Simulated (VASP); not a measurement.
ScCd, 2 atoms in the cell. It takes space group Pm-3m (No. 221, cubic). The conventional cell has a = 3.526 Å, b = 3.526 Å, c = 3.526 Å, α = 90.00°, β = 90.00°, γ = 90.00°. Cd (site symmetry m-3m) is surrounded by 8 Sc at 3.05 Å. Sc (site symmetry m-3m) is surrounded by 8 Cd at 3.05 Å. The cell comes from a database or a generator and needn't be the stable form of this composition.

```yaml
Program: VASP 6.6.1
Task: single point
Functional: PBE
Potentials_or_basis: VASP PAW PBE potentials, release 64 (Cd, Sc_sv)
Cutoff: 900 eV
k_mesh: 18 × 18 × 18
Occupations: fermi-dirac, width 0.05 eV
Spin: no spin polarisation
Further_INCAR_settings: ADDGRID = False; ALGO = Normal; EDIFF = 1e-08
```

Potentials or basis: VASP PAW PBE potentials, release 64 (Cd, Sc_sv).

Run with:

```console
$ cat potpaw_PBE.64/Cd/POTCAR potpaw_PBE.64/Sc_sv/POTCAR > POTCAR
$ mpirun -np 1 vasp_std > vasp.out
```

Hardware: 1 thread of Intel(R) Xeon(R) 6975P-C (Granite Rapids), with other jobs on the host.

Question: Estimate the wall time of this run.

Answer: It took 3 min on 1 thread of Intel(R) Xeon(R) 6975P-C (Granite Rapids), on a shared host, peak memory 0.5 GiB. Counts: scf iterations 15, k points 220.
